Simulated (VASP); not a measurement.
# ScCd3 (P6_3/mmc) in VASP: a series of runs

ScCd3 is run at these levels: r2SCAN; tasks: single point.

All numbers are computed with VASP 6.6.1; they aren't measurements. Logs are shortened: lines on timing, memory, paths and dates and some standing lists are left out, and cuts for length are marked.

**1. The cell of the first run**

The structure is hexagonal, space group P6_3/mmc (No. 194). The conventional cell has a = 6.297 Å, b = 6.297 Å, c = 4.824 Å, α = 90.00°, β = 90.00°, γ = 120.00°. Within 4.0 Å of Sc (site symmetry -6m2) lie 12 Cd at 3.02 to 3.15 Å. Cd (site symmetry mm2) has 8 Cd at 3.02 to 3.16 Å and 4 Sc at 3.02 to 3.15 Å within 4.0 Å.

**2. Single point, r2SCAN**

POSCAR reads:

```
ScCd3
1.0
    6.2965026285      0.0000000029      0.0000000000
   -3.1482513168      5.4529312298      0.0000000000
    0.0000000000      0.0000000000      4.8237435300
Sc Cd
2 6
Direct
    0.3333333333      0.6666666667      0.2500000000
    0.6666666667      0.3333333333      0.7500000000
    0.8337919633      0.6675839267      0.2500000000
    0.1662080367      0.8337919633      0.7500000000
    0.3324160733      0.1662080367      0.2500000000
    0.1662080367      0.3324160733      0.7500000000
    0.8337919633      0.1662080367      0.2500000000
    0.6675839267      0.8337919633      0.7500000000
```

INCAR.step1 reads:

```
SYSTEM = ScCd3
PREC = Accurate
ENCUT = 520
ISMEAR = -1
SIGMA = 0.1
LREAL = .FALSE.
LASPH = .TRUE.
NELM = 100
NBANDS = 57
GGA = PE
ALGO = Normal
EDIFF = 1E-4
LWAVE = .TRUE.
LCHARG = .FALSE.
```

INCAR.step2 reads:

```
SYSTEM = ScCd3
PREC = Accurate
ENCUT = 520
EDIFF = 1E-6
ISMEAR = -1
SIGMA = 0.1
LREAL = .FALSE.
LASPH = .TRUE.
NELM = 100
ALGO = Normal
ISIF = 2
LWAVE = .FALSE.
LCHARG = .FALSE.
METAGGA = R2SCAN
LMIXTAU = .TRUE.
NBANDS = 57
ISTART = 1
```

KPOINTS reads:

```
Automatic mesh
0
G
  6 6 7
  0 0 0
```

Potentials or basis: VASP PAW PBE potentials, release 64 (Sc_sv, Cd).

Run with:

```
$ cat potpaw_PBE.64/Sc_sv/POTCAR potpaw_PBE.64/Cd/POTCAR > POTCAR
$ cp INCAR.step1 INCAR
$ mpirun -np 1 vasp_std > vasp.out
$ cp INCAR.step2 INCAR
$ mpirun -np 1 vasp_std > vasp.out
```

OUTCAR:

```text
SYSTEM = ScCd3
   PREC = Accurate
   ENCUT = 520
   EDIFF = 1E-6
   ISMEAR = -1
   LREAL = .FALSE.
   LASPH = .TRUE.
   NELM = 100
   ISIF = 2
   METAGGA = R2SCAN
   ISTART = 1

 ion  position               nearest neighbor table
   1  0.333  0.667  0.250-   4 3.02   4 3.02   6 3.02   6 3.02   8 3.02   8 3.02   7 3.15   7 3.15
                             5 3.15   5 3.15   3 3.15   3 3.15
   2  0.667  0.333  0.750-   7 3.02   7 3.02   3 3.02   3 3.02   5 3.02   5 3.02   4 3.15   4 3.15
                             8 3.15   8 3.15   6 3.15   6 3.15
   3  0.834  0.668  0.250-   8 3.02   8 3.02   4 3.02   4 3.02   2 3.02   2 3.02   5 3.14   7 3.14
                             1 3.15   1 3.15   5 3.16   7 3.16
   4  0.166  0.834  0.750-   5 3.02   5 3.02   3 3.02   3 3.02   1 3.02   1 3.02   6 3.14   8 3.14
                             2 3.15   2 3.15   6 3.16   8 3.16
   5  0.332  0.166  0.250-   6 3.02   6 3.02   4 3.02   4 3.02   2 3.02   2 3.02   3 3.14   7 3.14
                             1 3.15   1 3.15   3 3.16   7 3.16
   6  0.166  0.332  0.750-   5 3.02   5 3.02   7 3.02   7 3.02   1 3.02   1 3.02   8 3.14   4 3.14
                             2 3.15   2 3.15   8 3.16   4 3.16
   7  0.834  0.166  0.250-   8 3.02   8 3.02   6 3.02   6 3.02   2 3.02   2 3.02   3 3.14   5 3.14
                             1 3.15   1 3.15   3 3.16   5 3.16
   8  0.668  0.834  0.750-   3 3.02   3 3.02   7 3.02   7 3.02   1 3.02   1 3.02   6 3.14   4 3.14
                             2 3.15   2 3.15   6 3.16   4 3.16

  LATTYP: Found a hexagonal cell.
 ALAT       =     6.2965026285
 C/A-ratio  =     0.7660988670

  Lattice vectors:

 A1 = (   6.2965026285,   0.0000000029,   0.0000000000)
 A2 = (  -3.1482513168,   5.4529312298,   0.0000000000)
 A3 = (   0.0000000000,   0.0000000000,   4.8237435300)

Analysis of symmetry for initial positions (statically):
=====================================================================
 Subroutine PRICEL returns:
 Original cell was already a primitive cell.

 Routine SETGRP: Setting up the symmetry group for a
 hexagonal supercell.

 Subroutine GETGRP returns: Found 24 space group operations
 (whereof 12 operations were pure point group operations)
 out of a pool of 24 trial point group operations.

The static configuration has the point symmetry D_3d.
 The point group associated with its full space group is D_6h.

Analysis of symmetry for dynamics (positions and initial velocities):
=====================================================================
 Subroutine PRICEL returns:
 Original cell was already a primitive cell.

 Routine SETGRP: Setting up the symmetry group for a
 hexagonal supercell.

 Subroutine GETGRP returns: Found 24 space group operations
 (whereof 12 operations were pure point group operations)
 out of a pool of 24 trial point group operations.

The dynamic configuration has the point symmetry D_3d.
 The point group associated with its full space group is D_6h.

 Subroutine INISYM returns: Found 24 space group operations
 (whereof 12 operations are pure point group operations),
 and found     1 'primitive' translations

----------------------------------------------------------------------------------------

                                     Primitive cell

  volume of cell :     165.6203

  direct lattice vectors                    reciprocal lattice vectors
     6.296502628  0.000000003  0.000000000     0.158818325  0.091693803  0.000000000
    -3.148251317  5.452931230  0.000000000    -0.000000000  0.183387605  0.000000000
     0.000000000  0.000000000  4.823743530     0.000000000  0.000000000  0.207307871

  length of vectors
     6.296502628  6.296502628  4.823743530     0.183387605  0.183387605  0.207307871

  position of ions in fractional coordinates (direct lattice)
     0.333333333  0.666666667  0.250000000
     0.666666667  0.333333333  0.750000000
     0.833791963  0.667583927  0.250000000
     0.166208037  0.833791963  0.750000000
     0.332416073  0.166208037  0.250000000
     0.166208037  0.332416073  0.750000000
     0.833791963  0.166208037  0.250000000
     0.667583927  0.833791963  0.750000000

  ion indices of the primitive-cell ions
   primitive index   ion index
                 1           1
                 2           2
                 3           3
                 4           4
                 5           5
                 6           6
                 7           7
                 8           8

----------------------------------------------------------------------------------------

 KPOINTS: Automatic mesh

Automatic generation of k-mesh.
 Grid dimensions read from file:
 generate k-points for:    6    6    7

 Generating k-lattice:

  Cartesian coordinates                     Fractional coordinates (reciprocal lattice)
     0.026469721  0.015282300  0.000000000     0.166666667  0.000000000  0.000000000
    -0.000000000  0.030564601  0.000000000     0.000000000  0.166666667  0.000000000
     0.000000000  0.000000000  0.029615410     0.000000000  0.000000000  0.142857143

  Length of vectors
     0.030564601  0.030564601  0.029615410

  Shift w.r.t. Gamma in fractional coordinates (k-lattice)
     0.000000000  0.000000000  0.000000000

 Subroutine IBZKPT returns following result:
 ===========================================

 Found     28 irreducible k-points:

 Following reciprocal coordinates:
            Coordinates               Weight
  0.000000  0.000000  0.000000      1.000000
  0.166667  0.000000  0.000000      6.000000
  0.333333  0.000000  0.000000      6.000000
  0.500000  0.000000  0.000000      3.000000
  0.166667  0.166667  0.000000      6.000000
  0.333333  0.166667  0.000000     12.000000
[... 16 lines left out ...]
  0.166667  0.000000  0.428571     12.000000
  0.333333  0.000000  0.428571     12.000000
 [... further k-points ...]
   k-points           NKPTS =     28   k-points in BZ     NKDIM =     28   number of bands    NBANDS=     57
   number of dos      NEDOS =    301   number of ions     NIONS =      8
   total plane-waves  NPLWV =  82944
   dimension x,y,z NGX =    48 NGY =   48 NGZ =   36
   dimension x,y,z NGXF=    96 NGYF=   96 NGZF=   72
   ions per type =               2   6
   NGX,Y,Z   is equivalent  to a cutoff of  12.67, 12.67, 12.41 a.u.
   NGXF,Y,Z  is equivalent  to a cutoff of  25.35, 25.35, 24.81 a.u.
 SYSTEM =  ScCd3
   PREC   = accura    normal or accurate (medium, high low for compatibility)
   ISTART =      1    job   : 0-new  1-cont  2-samecut
   ICHARG =      0    charge: 1-file 2-atom 10-const
   ISPIN  =      1    spin polarized calculation?
   LNONCOLLINEAR =      F non collinear calculations
   LSORBIT =      F    spin-orbit coupling
   LASPH  =      T    aspherical Exc in radial PAW
   ENCUT  =  520.0 eV  38.22 Ry    6.18 a.u.  11.71 11.71  8.97*2*pi/ulx,y,z
   NELM   =    100;   NELMIN=  2; NELMDL=  0     # of ELM steps
   EDIFF  = 0.1E-05   stopping-criterion for ELM
   LREAL  =      F    real-space projection
   EDIFFG = 0.1E-04   stopping-criterion for IOM
   NSW    =      0    number of steps for IOM
   IBRION =     -1    ionic relax: 0-MD 1-quasi-New 2-CG
   NFREE  =      0    steps in history (QN), initial steepest desc. (CG)
   ISIF   =      2    stress and relaxation
   ISYM   =      2    0-nonsym 1-usesym 2-fastsym
   POTIM  = 0.5000    time-step for ionic-motion
   TEBEG  =    0.0;   TEEND  =   0.0 temperature during run
   PSTRESS=    0.0 pullay stress
   NELECT =      94.0000    total number of electrons
   NUPDOWN=      -1.0000    fix difference up-down
   EMIN   =  10.00;   EMAX   =-10.00  energy-range for DOS
   EFERMI =   0.00;   METHOD = LEGACY
   ISMEAR =    -1;   SIGMA  =   0.10  broadening in eV -4-tet -1-fermi 0-gaus
   EFERMI_NEDOS =   21; number of points for ismear=-14 and -15
   IALGO  =     38    algorithm
   IMIX   =      4    mixing-type and parameters
     AMIX     =   0.40;   BMIX     =  1.00
     AMIX_MAG =   1.60;   BMIX_MAG =  1.00
  volume/ion in A,a.u.               =      20.70       139.71
  Fermi-wavevector in a.u.,A,eV,Ry     =   1.355438  2.561406 24.996780  1.837211
  Thomas-Fermi vector in A             =   2.482525
   LORBIT       =      0    0 simple, 1 ext, 2 COOP (PROOUT), +10 PAW based schemes
   METAGGA = R2SCAN    functional components
   LHFCALC =     F    Hartree Fock is set to
   AEXX    =    0.0000 exact exchange contribution
   IVDW    =     0    specifies the selected vdW correction
   LEPSILON=     F    determine dielectric tensor
   LRPA    =     F    only Hartree local field effects (RPA)
 non-spin polarized calculation
  energy-cutoff  :      520.00
  volume of cell :      165.62
 maximum number of plane-waves:      4482
 NGX is ok and might be reduce to    48
   NGX = 23   NGY = 23   NGZ = 17

 number of electron      93.9999963 magnetization

 Free energy of the ion-electron system (eV)
  ---------------------------------------------------
  ext. energy  EPLUGINS =         0.00000000
  ---------------------------------------------------
  free energy    TOTEN  =      -145.38356039 eV

  energy without entropy =     -145.23489938  energy(sigma->0) =     -145.30922988

 E-fermi :   3.5446     XC(G=0): -11.9606

 val. band max:        3.5236148574   @ k =   0.1667   0.1667   0.2857
 cond. band min:       3.5693132845   @ k =   0.3333   0.1667   0.1429
 fundamental gap:      0.0456984271
 Fermi energy:         3.5445534552

 k-point     1 :       0.0000    0.0000    0.0000
  band No.  band energies     occupation
      1     -48.5508      2.00000
      2     -48.5496      2.00000
      3     -26.2826      2.00000
      4     -26.2742      2.00000
      5     -26.2075      2.00000
      6     -26.2074      2.00000
[... 49 lines left out ...]
     56       6.1944      0.00000
     57       7.2735      0.00000

 k-point     2 :       0.1667    0.0000    0.0000
  band No.  band energies     occupation
      1     -48.5507      2.00000
      2     -48.5497      2.00000
      3     -26.2821      2.00000
      4     -26.2747      2.00000
      5     -26.2078      2.00000
      6     -26.2074      2.00000
[... 49 lines left out ...]
     56       6.5324      0.00000
     57       7.1591      0.00000

 k-point     3 :       0.3333    0.0000    0.0000
  band No.  band energies     occupation
      1     -48.5505      2.00000
      2     -48.5498      2.00000
      3     -26.2809      2.00000
      4     -26.2760      2.00000
      5     -26.2086      2.00000
      6     -26.2070      2.00000
[... 1194 lines left out ...]
      1     -48.5502      2.00000
      2     -48.5500      2.00000
      3     -26.2826      2.00000
      4     -26.2809      2.00000
      5     -26.2033      2.00000
      6     -26.2033      2.00000
[... 49 lines left out ...]
     56       5.9357      0.00000
     57       7.2074      0.00000

 k-point    24 :       0.3333    0.0000    0.4286
  band No.  band energies     occupation
      1     -48.5502      2.00000
      2     -48.5500      2.00000
      3     -26.2825      2.00000
      4     -26.2814      2.00000
      5     -26.2037      2.00000
      6     -26.2036      2.00000
[... 49 lines left out ...]
     56       6.0212      0.00000
     57       7.4355      0.00000

 [... further k-points ...]

------------------------ aborting loop because EDIFF is reached ----------------------------------------

  FORCE on cell =-STRESS in cart. coord.  units (eV):
  Direction    XX          YY          ZZ          XY          YZ          ZX
  --------------------------------------------------------------------------------------
  -------------------------------------------------------------------------------------
  Total        1.8553172      1.8553172      2.0169866     -0.0000000     -0.0000000      0.0000000
  in kB       17.9479619     17.9479619     19.5119189     -0.0000000     -0.0000000      0.0000000
  external PRESSURE =      18.4692809 kB  Pullay stress =       0.0000000 kB

 VOLUME and BASIS-vectors are now :
 -----------------------------------------------------------------------------
  energy-cutoff  :      520.00
  volume of cell :      165.62
      direct lattice vectors                 reciprocal lattice vectors
     6.296502628  0.000000003  0.000000000     0.158818325  0.091693803  0.000000000
    -3.148251317  5.452931230  0.000000000    -0.000000000  0.183387605  0.000000000
     0.000000000  0.000000000  4.823743530     0.000000000  0.000000000  0.207307871

 POSITION                                       TOTAL-FORCE (eV/Angst)
 -----------------------------------------------------------------------------------
     -0.00000      3.63529      1.20594        -0.000000     -0.000000      0.000000
      3.14825      1.81764      3.61781         0.000000     -0.000000      0.000000
      3.14825      3.64029      1.20594         0.000000     -0.000488      0.000000
     -1.57846      4.54661      3.61781         0.000422     -0.000244      0.000000
      1.56979      0.90632      1.20594         0.000422      0.000244     -0.000000
     -0.00000      1.81264      3.61781        -0.000000      0.000488     -0.000000
      4.72671      0.90632      1.20594        -0.000422      0.000244     -0.000000
      1.57846      4.54661      3.61781        -0.000422     -0.000244      0.000000
 -----------------------------------------------------------------------------------
    total drift:                               -0.000000      0.000000      0.000000

  FREE ENERGIE OF THE ION-ELECTRON SYSTEM (eV)
  ---------------------------------------------------
  free  energy   TOTEN  =      -145.3835603918 eV

  energy  without entropy=     -145.2348993766  energy(sigma->0) =     -145.30922988
```

It took 15 min on 1 thread of Intel Xeon 8259CL, shared host; peak memory 0.43 GiB.

What came out:

```
Free energy            : -145.3836 eV
Pressure               : 1.8 GPa
Band gap on the k mesh : zero (bands 47 and 48 overlap by 2.16 eV)
```

Stress tensor (GPa, compression positive):
```
1.79 0.00 0.00
0.00 1.79 0.00
0.00 0.00 1.95
```

Levels at points of the mesh, in eV from the Fermi level:
```csv
k point,band 44,band 45,band 46,band 47,band 48,band 49,band 50,band 51
"(0.00, 0.00, 0.00)",-2.66,-2.66,-1.54,0.91,0.91,0.93,0.93,1.09
"(0.50, 0.00, 0.00)",-0.65,-0.49,-0.27,0.08,0.24,0.28,1.16,1.73
```

Caveat: the PAW data sets were made with another functional, which shifts forces and pressure a little.

**3. Single point, r2SCAN**

This run uses another cell than the first one, of 21.13 Å³/atom.

POSCAR reads:

```
ScCd3
1.0
    6.3390478592      0.0000000000      0.0000000000
   -3.1695239296      5.4897764819      0.0000000000
    0.0000000000      0.0000000000      4.8563373766
Sc Cd
2 6
Direct
    0.3333333333      0.6666666667      0.2500000000
    0.6666666667      0.3333333333      0.7500000000
    0.8337919637      0.6675839274      0.2500000000
    0.1662080363      0.8337919637      0.7500000000
    0.3324160726      0.1662080363      0.2500000000
    0.1662080363      0.3324160726      0.7500000000
    0.8337919637      0.1662080363      0.2500000000
    0.6675839274      0.8337919637      0.7500000000
```

INCAR.step1 reads:

```
PREC = Accurate
ENCUT = 520
ISMEAR = -1
SIGMA = 0.1
LREAL = False
LASPH = True
NELM = 60
NBANDS = 57
GGA = PE
ALGO = Normal
EDIFF = 1E-4
LWAVE = True
LCHARG = False
```

INCAR.step2 reads:

```
PREC = Accurate
ENCUT = 520
EDIFF = 1E-6
ISMEAR = -1
SIGMA = 0.1
LREAL = False
LASPH = True
NELM = 60
ALGO = Normal
ISIF = 2
LWAVE = False
LCHARG = True
METAGGA = R2SCAN
LMIXTAU = True
LELF = True
LVHAR = True
NBANDS = 57
ISTART = 1
```

KPOINTS reads:

```
regular mesh
0
Gamma
  6 6 7
```

Potentials or basis: VASP PAW PBE potentials, release 64 (Sc_sv, Cd).

Run with:

```
$ cat potpaw_PBE.64/Sc_sv/POTCAR potpaw_PBE.64/Cd/POTCAR > POTCAR
$ cp INCAR.step1 INCAR
$ mpirun -np 1 vasp_std > vasp.out
$ cp INCAR.step2 INCAR
$ mpirun -np 1 vasp_std > vasp.out
```

It took 15 min on 1 thread of Intel Xeon 8259CL, shared host; peak memory 0.44 GiB.

It converged, with:

```
Free energy            : -145.4067 eV
Pressure               : 0.3 GPa
Largest force          : 0.004 eV/Å
Band gap on the k mesh : zero (bands 47 and 48 overlap by 2.10 eV)
```

Forces in eV/Å, atoms in the order of the input:
```
Sc   0.000  0.000  0.000
Sc   0.000  0.000  0.000
Cd   0.000 -0.004  0.000
Cd   0.004 -0.002  0.000
Cd   0.004  0.002  0.000
Cd   0.000  0.004  0.000
Cd  -0.004  0.002  0.000
Cd  -0.004 -0.002  0.000
```

Levels at points of the mesh, in eV from the Fermi level:
```csv
k point,band 43,band 44,band 45,band 46,band 47,band 48,band 49,band 50,band 51,band 52
"(0.00, 0.00, 0.00)",-2.69,-2.63,-2.63,-1.51,0.89,0.89,0.92,0.92,1.04,1.84
"(0.50, 0.00, 0.00)",-1.15,-0.64,-0.48,-0.26,0.09,0.23,0.26,1.11,1.69,1.79
```

Caveat: the PAW data sets were made with another functional, which shifts forces and pressure a little.

The gap in the log of VASP goes by the Fermi energy; the results here count the filled bands.